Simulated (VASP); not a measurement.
LiTaSe2, 4 atoms in the cell. The structure is trigonal, space group P-3m1 (No. 164). Conventional cell: a = 3.478 Å, b = 3.478 Å, c = 6.776 Å, α = 90.00°, β = 90.00°, γ = 120.00°. Li (site symmetry -3m) has 6 Se at 2.64 Å as nearest neighbours. Around Ta (site symmetry -3m) lie 6 Se at 2.61 Å. Around Se (site symmetry 3m) lie 3 Ta at 2.61 Å and 3 Li at 2.64 Å. The cell comes from a database or a generator and needn't be the stable form of this composition.

```yaml
Program: VASP 6.6.1
Task: single point
Functional: PBEsol
Potentials_or_basis: VASP PAW PBE potentials, release 64 (Li_sv, Ta_pv, Se)
Cutoff: 520 eV
k_mesh: 7 × 7 × 4
Occupations: methfessel-paxton, width 0.05 eV
Spin: no spin polarisation
Dipole_correction: no
Further_INCAR_settings: ALGO = Normal; EDIFF = 1e-06; NBANDS = 21
```

Potentials or basis: VASP PAW PBE potentials, release 64 (Li_sv, Ta_pv, Se).

Run with:

```bash
$ cat potpaw_PBE.64/Li_sv/POTCAR potpaw_PBE.64/Ta_pv/POTCAR potpaw_PBE.64/Se/POTCAR > POTCAR
$ mpirun -np 1 vasp_std > vasp.out
```

Hardware: 1 thread of Intel(R) Xeon(R) 6975P-C (Granite Rapids), on a shared host.

Question: Estimate the wall time of this run.

Answer: Wall time 19 s on 1 thread of Intel(R) Xeon(R) 6975P-C (Granite Rapids), on a shared host, peak memory 0.21 GiB. Counts: scf iterations 13, k points 28.
